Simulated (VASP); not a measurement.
Pa: single point with PBE

Pa:

```
Pa
1.0
    -1.96250    1.96250    1.61900
     1.96250   -1.96250    1.61900
     1.96250    1.96250   -1.61900
Pa
1
Direct
  0.00000 0.00000 0.00000
```

```
Program                : VASP 6.6.1
Task                   : single point
Functional             : PBE
Potentials or basis    : VASP PAW PBE potentials, release 64 (Pa)
Cutoff                 : 500 eV
k mesh                 : 11 × 11 × 11
Occupations            : gaussian, width 0.1 eV
Spin                   : no spin polarisation
Further INCAR settings : ALGO = Normal; EDIFF = 1e-06; NBANDS = 12
```

```yaml
Pressure: -0.6 GPa
Band_gap_on_the_k_mesh: none (metal or under the smearing width)
```

Stress tensor (GPa, compression positive):
```
 0.24  0.00  0.00
 0.00  0.24  0.00
 0.00  0.00 -2.34
```

Levels at points of the mesh, in eV from the Fermi level:
```tsv
k point	band 5	band 6	band 7	band 8	band 9	band 10
(0.00, 0.00, 0.00)	-4.67	-0.37	-0.37	-0.16	0.59	1.87
```

It took 16 s on 1 thread of Intel(R) Xeon(R) Platinum 8559C (Emerald Rapids) (shared host), peak memory 0.17 GiB.

Caveat: spin-orbit coupling is left out, which moves the levels of the heavy elements.
